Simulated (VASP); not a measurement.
# MgRh (Pm-3m) in VASP: single point with PBEsol

Aim: the single point of MgRh with PBEsol.

Program: VASP 6.6.1. These are calculated values, not measurements. Logs are shortened: lines on timing, memory, paths and dates and some standing lists are left out, and cuts for length are marked.

## 1. The cell of the first run

It takes space group Pm-3m (No. 221, cubic). The conventional cell has a = 3.099 Å, b = 3.099 Å, c = 3.099 Å, α = 90.00°, β = 90.00°, γ = 90.00°. Mg (site symmetry m-3m) has 8 Rh at 2.68 Å and 6 Mg at 3.10 Å within 3.5 Å. Within 3.5 Å of Rh (site symmetry m-3m) lie 8 Mg at 2.68 Å and 6 Rh at 3.10 Å.

## 2. Single point, PBEsol

Contents of INCAR:

```
PREC = Accurate
ENCUT = 600
EDIFF = 1E-6
ISMEAR = -1
SIGMA = 0.05
LREAL = F
LASPH = T
NELM = 120
ALGO = Normal
ISIF = 2
LWAVE = F
LCHARG = T
GGA = PS
LELF = T
LVHAR = T
NBANDS = 16
GGA_COMPAT = F
```

Contents of KPOINTS:

```
regular mesh
0
Gamma
  9 9 9
```

Contents of POSCAR:

```
MgRh
1.0
    3.0992000000      0.0000000000      0.0000000000
    0.0000000000      3.0992000000      0.0000000000
    0.0000000000      0.0000000000      3.0992000000
Mg Rh
1 1
Direct
    0.0000000000      0.0000000000      0.0000000000
    0.5000000000      0.5000000000      0.5000000000
```

Potentials or basis: VASP PAW PBE potentials, release 64 (Mg, Rh_pv).

Run with:

```bash
$ cat potpaw_PBE.64/Mg/POTCAR potpaw_PBE.64/Rh_pv/POTCAR > POTCAR
$ mpirun -np 1 vasp_std > vasp.out
```

OUTCAR:

```text
PREC = Accurate
   ENCUT = 600
   EDIFF = 1E-6
   ISMEAR = -1
   LREAL = F
   LASPH = T
   NELM = 120
   ISIF = 2
   GGA = PS

 ion  position               nearest neighbor table
   1  0.000  0.000  0.000-   2 2.68   2 2.68   2 2.68   2 2.68   2 2.68   2 2.68   2 2.68   2 2.68

   2  0.500  0.500  0.500-   1 2.68   1 2.68   1 2.68   1 2.68   1 2.68   1 2.68   1 2.68   1 2.68

  LATTYP: Found a simple cubic cell.
 ALAT       =     3.0992000000

  Lattice vectors:

 A1 = (   3.0992000000,   0.0000000000,   0.0000000000)
 A2 = (   0.0000000000,   3.0992000000,   0.0000000000)
 A3 = (   0.0000000000,   0.0000000000,   3.0992000000)

Analysis of symmetry for initial positions (statically):
=====================================================================
 Subroutine PRICEL returns:
 Original cell was already a primitive cell.

 Routine SETGRP: Setting up the symmetry group for a
 simple cubic supercell.

 Subroutine GETGRP returns: Found 48 space group operations
 (whereof 48 operations were pure point group operations)
 out of a pool of 48 trial point group operations.

The static configuration has the point symmetry O_h .

Analysis of symmetry for dynamics (positions and initial velocities):
=====================================================================
 Subroutine PRICEL returns:
 Original cell was already a primitive cell.

 Routine SETGRP: Setting up the symmetry group for a
 simple cubic supercell.

 Subroutine GETGRP returns: Found 48 space group operations
 (whereof 48 operations were pure point group operations)
 out of a pool of 48 trial point group operations.

The dynamic configuration has the point symmetry O_h .

 Subroutine INISYM returns: Found 48 space group operations
 (whereof 48 operations are pure point group operations),
 and found     1 'primitive' translations

----------------------------------------------------------------------------------------

                                     Primitive cell

  volume of cell :      29.7679

  direct lattice vectors                    reciprocal lattice vectors
     3.099200000  0.000000000  0.000000000     0.322663913  0.000000000  0.000000000
     0.000000000  3.099200000  0.000000000     0.000000000  0.322663913  0.000000000
     0.000000000  0.000000000  3.099200000     0.000000000  0.000000000  0.322663913

  length of vectors
     3.099200000  3.099200000  3.099200000     0.322663913  0.322663913  0.322663913

  position of ions in fractional coordinates (direct lattice)
     0.000000000  0.000000000  0.000000000
     0.500000000  0.500000000  0.500000000

  ion indices of the primitive-cell ions
   primitive index   ion index
                 1           1
                 2           2

----------------------------------------------------------------------------------------

 KPOINTS: regular mesh

Automatic generation of k-mesh.
 Grid dimensions read from file:
 generate k-points for:    9    9    9

 Generating k-lattice:

  Cartesian coordinates                     Fractional coordinates (reciprocal lattice)
     0.035851546  0.000000000  0.000000000     0.111111111  0.000000000  0.000000000
     0.000000000  0.035851546  0.000000000     0.000000000  0.111111111  0.000000000
     0.000000000  0.000000000  0.035851546     0.000000000  0.000000000  0.111111111

  Length of vectors
     0.035851546  0.035851546  0.035851546

  Shift w.r.t. Gamma in fractional coordinates (k-lattice)
     0.000000000  0.000000000  0.000000000

 Subroutine IBZKPT returns following result:
 ===========================================

 Found     35 irreducible k-points:

 Following reciprocal coordinates:
            Coordinates               Weight
  0.000000  0.000000  0.000000      1.000000
  0.111111  0.000000  0.000000      6.000000
  0.222222  0.000000  0.000000      6.000000
  0.333333  0.000000  0.000000      6.000000
  0.444444  0.000000  0.000000      6.000000
  0.111111  0.111111  0.000000     12.000000
[... 16 lines left out ...]
  0.333333  0.333333  0.111111     24.000000
  0.444444  0.333333  0.111111     48.000000
 [... further k-points ...]
   k-points           NKPTS =     35   k-points in BZ     NKDIM =     35   number of bands    NBANDS=     16
   number of dos      NEDOS =    301   number of ions     NIONS =      2
   total plane-waves  NPLWV =  21952
   dimension x,y,z NGX =    28 NGY =   28 NGZ =   28
   dimension x,y,z NGXF=    56 NGYF=   56 NGZF=   56
   ions per type =               1   1
   NGX,Y,Z   is equivalent  to a cutoff of  15.02, 15.02, 15.02 a.u.
   NGXF,Y,Z  is equivalent  to a cutoff of  30.04, 30.04, 30.04 a.u.
 SYSTEM =  unknown system
   PREC   = accura    normal or accurate (medium, high low for compatibility)
   ISTART =      0    job   : 0-new  1-cont  2-samecut
   ICHARG =      2    charge: 1-file 2-atom 10-const
   ISPIN  =      1    spin polarized calculation?
   LNONCOLLINEAR =      F non collinear calculations
   LSORBIT =      F    spin-orbit coupling
   LASPH  =      T    aspherical Exc in radial PAW
   ENCUT  =  600.0 eV  44.10 Ry    6.64 a.u.   6.19  6.19  6.19*2*pi/ulx,y,z
   NELM   =    120;   NELMIN=  2; NELMDL= -5     # of ELM steps
   EDIFF  = 0.1E-05   stopping-criterion for ELM
   LREAL  =      F    real-space projection
   EDIFFG = 0.1E-04   stopping-criterion for IOM
   NSW    =      0    number of steps for IOM
   IBRION =     -1    ionic relax: 0-MD 1-quasi-New 2-CG
   NFREE  =      0    steps in history (QN), initial steepest desc. (CG)
   ISIF   =      2    stress and relaxation
   ISYM   =      2    0-nonsym 1-usesym 2-fastsym
   POTIM  = 0.5000    time-step for ionic-motion
   TEBEG  =    0.0;   TEEND  =   0.0 temperature during run
   PSTRESS=    0.0 pullay stress
   NELECT =      17.0000    total number of electrons
   NUPDOWN=      -1.0000    fix difference up-down
   EMIN   =  10.00;   EMAX   =-10.00  energy-range for DOS
   EFERMI =   0.00;   METHOD = LEGACY
   ISMEAR =    -1;   SIGMA  =   0.05  broadening in eV -4-tet -1-fermi 0-gaus
   EFERMI_NEDOS =   21; number of points for ismear=-14 and -15
   IALGO  =     38    algorithm
   IMIX   =      4    mixing-type and parameters
     AMIX     =   0.40;   BMIX     =  1.00
     AMIX_MAG =   1.60;   BMIX_MAG =  1.00
  volume/ion in A,a.u.               =      14.88       100.44
  Fermi-wavevector in a.u.,A,eV,Ry     =   1.358235  2.566692 25.100054  1.844802
  Thomas-Fermi vector in A             =   2.485085
   LORBIT       =      0    0 simple, 1 ext, 2 COOP (PROOUT), +10 PAW based schemes
   GGA     = PS    functional components
   LHFCALC =     F    Hartree Fock is set to
   AEXX    =    0.0000 exact exchange contribution
   IVDW    =     0    specifies the selected vdW correction
   LEPSILON=     F    determine dielectric tensor
   LRPA    =     F    only Hartree local field effects (RPA)
 non-spin polarized calculation
  energy-cutoff  :      600.00
  volume of cell :       29.77
 maximum number of plane-waves:      1021
 NGX is ok and might be reduce to    28
   NGX = 13   NGY = 13   NGZ = 13

 number of electron      17.0000002 magnetization

 Free energy of the ion-electron system (eV)
  ---------------------------------------------------
  ext. energy  EPLUGINS =         0.00000000
  ---------------------------------------------------
  free energy    TOTEN  =       -10.64546818 eV

  energy without entropy =      -10.63525169  energy(sigma->0) =      -10.64035994

 E-fermi :   6.5723     XC(G=0): -11.8140

 val. band max:        6.5681478288   @ k =   0.4444   0.4444   0.0000
 cond. band min:       6.8125641243   @ k =   0.4444   0.4444   0.1111
 fundamental gap:      0.2444162955
 Fermi energy:         6.5722816823

 k-point     1 :       0.0000    0.0000    0.0000
  band No.  band energies     occupation
      1     -38.5205      2.00000
      2     -38.5205      2.00000
      3     -38.5205      2.00000
      4      -0.4065      2.00000
      5       3.6920      2.00000
      6       3.6920      2.00000
[... 8 lines left out ...]
     15      23.3681      0.00000
     16      26.9521      0.00000

 k-point     2 :       0.1111    0.0000    0.0000
  band No.  band energies     occupation
      1     -38.5313      2.00000
      2     -38.5197      2.00000
      3     -38.5197      2.00000
      4      -0.1890      2.00000
      5       3.7458      2.00000
      6       3.7913      2.00000
[... 8 lines left out ...]
     15      24.0883      0.00000
     16      26.2858      0.00000

 k-point     3 :       0.2222    0.0000    0.0000
  band No.  band energies     occupation
      1     -38.5589      2.00000
      2     -38.5175      2.00000
      3     -38.5175      2.00000
      4       0.4328      2.00000
      5       3.8870      2.00000
      6       4.0291      2.00000
[... 8 lines left out ...]
     15      24.7836      0.00000
     16      24.7836      0.00000

 k-point     4 :       0.3333    0.0000    0.0000
  band No.  band energies     occupation
      1     -38.5900      2.00000
      2     -38.5151      2.00000
      3     -38.5151      2.00000
      4       1.3508      2.00000
      5       4.0568      2.00000
      6       4.2090      2.00000
[... 8 lines left out ...]
     15      23.1683      0.00000
     16      23.1683      0.00000

 k-point     5 :       0.4444    0.0000    0.0000
  band No.  band energies     occupation
      1     -38.6104      2.00000
      2     -38.5135      2.00000
      3     -38.5135      2.00000
      4       2.2633      2.00000
      5       4.0831      2.00000
      6       4.1737      2.00000
[... 8 lines left out ...]
     15      21.9372      0.00000
     16      21.9372      0.00000

 k-point     6 :       0.1111    0.1111    0.0000
  band No.  band energies     occupation
      1     -38.5308      2.00000
      2     -38.5301      2.00000
      3     -38.5188      2.00000
      4       0.0261      2.00000
      5       3.8180      2.00000
      6       3.8758      2.00000
[... 8 lines left out ...]
     15      24.5818      0.00000
     16      25.2787      0.00000

 k-point     7 :       0.2222    0.1111    0.0000
  band No.  band energies     occupation
      1     -38.5579      2.00000
      2     -38.5283      2.00000
      3     -38.5167      2.00000
      4       0.6392      2.00000
      5       3.9584      2.00000
      6       4.1188      2.00000
[... 8 lines left out ...]
     15      23.5662      0.00000
     16      24.8782      0.00000

 k-point     8 :       0.3333    0.1111    0.0000
  band No.  band energies     occupation
      1     -38.5890      2.00000
      2     -38.5257      2.00000
      3     -38.5142      2.00000
      4       1.5422      2.00000
      5       4.0985      2.00000
      6       4.2651      2.00000
[... 8 lines left out ...]
     15      22.5149      0.00000
     16      23.1999      0.00000

 k-point     9 :       0.4444    0.1111    0.0000
  band No.  band energies     occupation
      1     -38.6092      2.00000
      2     -38.5241      2.00000
      3     -38.5127      2.00000
      4       2.4628      2.00000
      5       3.8926      2.00000
      6       4.2859      2.00000
[... 8 lines left out ...]
     15      21.9011      0.00000
     16      23.3020      0.00000
[... 172 lines left out ...]
 k-point    19 :       0.4444    0.1111    0.1111
  band No.  band energies     occupation
      1     -38.6080      2.00000
      2     -38.5233      2.00000
      3     -38.5231      2.00000
      4       2.6568      2.00000
      5       3.8310      2.00000
      6       4.3784      2.00000
[... 8 lines left out ...]
     15      22.8060      0.00000
     16      23.5869      0.00000

 k-point    20 :       0.2222    0.2222    0.1111
  band No.  band energies     occupation
      1     -38.5552      2.00000
      2     -38.5537      2.00000
      3     -38.5251      2.00000
      4       1.4094      2.00000
      5       4.1874      2.00000
      6       4.4545      2.00000
[... 8 lines left out ...]
     15      22.6085      0.00000
     16      23.8205      0.00000

 k-point    21 :       0.3333    0.2222    0.1111
  band No.  band energies     occupation
      1     -38.5852      2.00000
      2     -38.5517      2.00000
      3     -38.5226      2.00000
      4       2.2100      2.00000
      5       4.1374      2.00000
      6       4.6560      2.00000
[... 8 lines left out ...]
     15      22.9878      0.00000
     16      23.3129      0.00000

 k-point    22 :       0.4444    0.2222    0.1111
  band No.  band energies     occupation
      1     -38.6051      2.00000
      2     -38.5498      2.00000
      3     -38.5209      2.00000
      4       3.0412      2.00000
      5       3.7253      2.00000
      6       4.7255      2.00000
[... 8 lines left out ...]
     15      22.7913      0.00000
     16      24.1896      0.00000

 k-point    23 :       0.3333    0.3333    0.1111
  band No.  band energies     occupation
      1     -38.5826      2.00000
      2     -38.5815      2.00000
      3     -38.5200      2.00000
      4       2.7416      2.00000
      5       4.0034      2.00000
      6       5.0764      2.00000
[... 8 lines left out ...]
     15      21.6212      0.00000
     16      22.8593      0.00000

 k-point    24 :       0.4444    0.3333    0.1111
  band No.  band energies     occupation
      1     -38.6018      2.00000
      2     -38.5800      2.00000
      3     -38.5183      2.00000
      4       3.0237      2.00000
      5       3.9857      2.00000
      6       5.0349      2.00000
[... 8 lines left out ...]
     15      21.8399      0.00000
     16      23.8135      0.00000

 [... further k-points ...]

------------------------ aborting loop because EDIFF is reached ----------------------------------------

  FORCE on cell =-STRESS in cart. coord.  units (eV):
  Direction    XX          YY          ZZ          XY          YZ          ZX
  --------------------------------------------------------------------------------------
  -------------------------------------------------------------------------------------
  Total       -0.3797929     -0.3797929     -0.3797929      0.0000000      0.0000000      0.0000000
  in kB      -20.4413062    -20.4413062    -20.4413062      0.0000000      0.0000000      0.0000000
  external PRESSURE =     -20.4413062 kB  Pullay stress =       0.0000000 kB

 VOLUME and BASIS-vectors are now :
 -----------------------------------------------------------------------------
  energy-cutoff  :      600.00
  volume of cell :       29.77
      direct lattice vectors                 reciprocal lattice vectors
     3.099200000  0.000000000  0.000000000     0.322663913  0.000000000  0.000000000
     0.000000000  3.099200000  0.000000000     0.000000000  0.322663913  0.000000000
     0.000000000  0.000000000  3.099200000     0.000000000  0.000000000  0.322663913

 POSITION                                       TOTAL-FORCE (eV/Angst)
 -----------------------------------------------------------------------------------
      0.00000      0.00000      0.00000         0.000000      0.000000      0.000000
      1.54960      1.54960      1.54960         0.000000      0.000000      0.000000
 -----------------------------------------------------------------------------------
    total drift:                                0.000000      0.000000      0.000000

  FREE ENERGIE OF THE ION-ELECTRON SYSTEM (eV)
  ---------------------------------------------------
  free  energy   TOTEN  =       -10.6454681832 eV

  energy  without entropy=      -10.6352516886  energy(sigma->0) =      -10.64035994
```

Run time: 20 s. Hardware: 1 thread of AMD EPYC (Zen 3), shared host; peak memory 0.14 GiB.

What came out:

```
Free energy            : -10.6455 eV
Pressure               : -2.0 GPa
Band gap on the k mesh : zero (an odd number of electrons rules out a gap without spin polarisation)
```

Caveat: the PAW data sets were made with another functional, which shifts forces and pressure a little.

The gap in the log of VASP goes by the Fermi energy; the results here count the filled bands.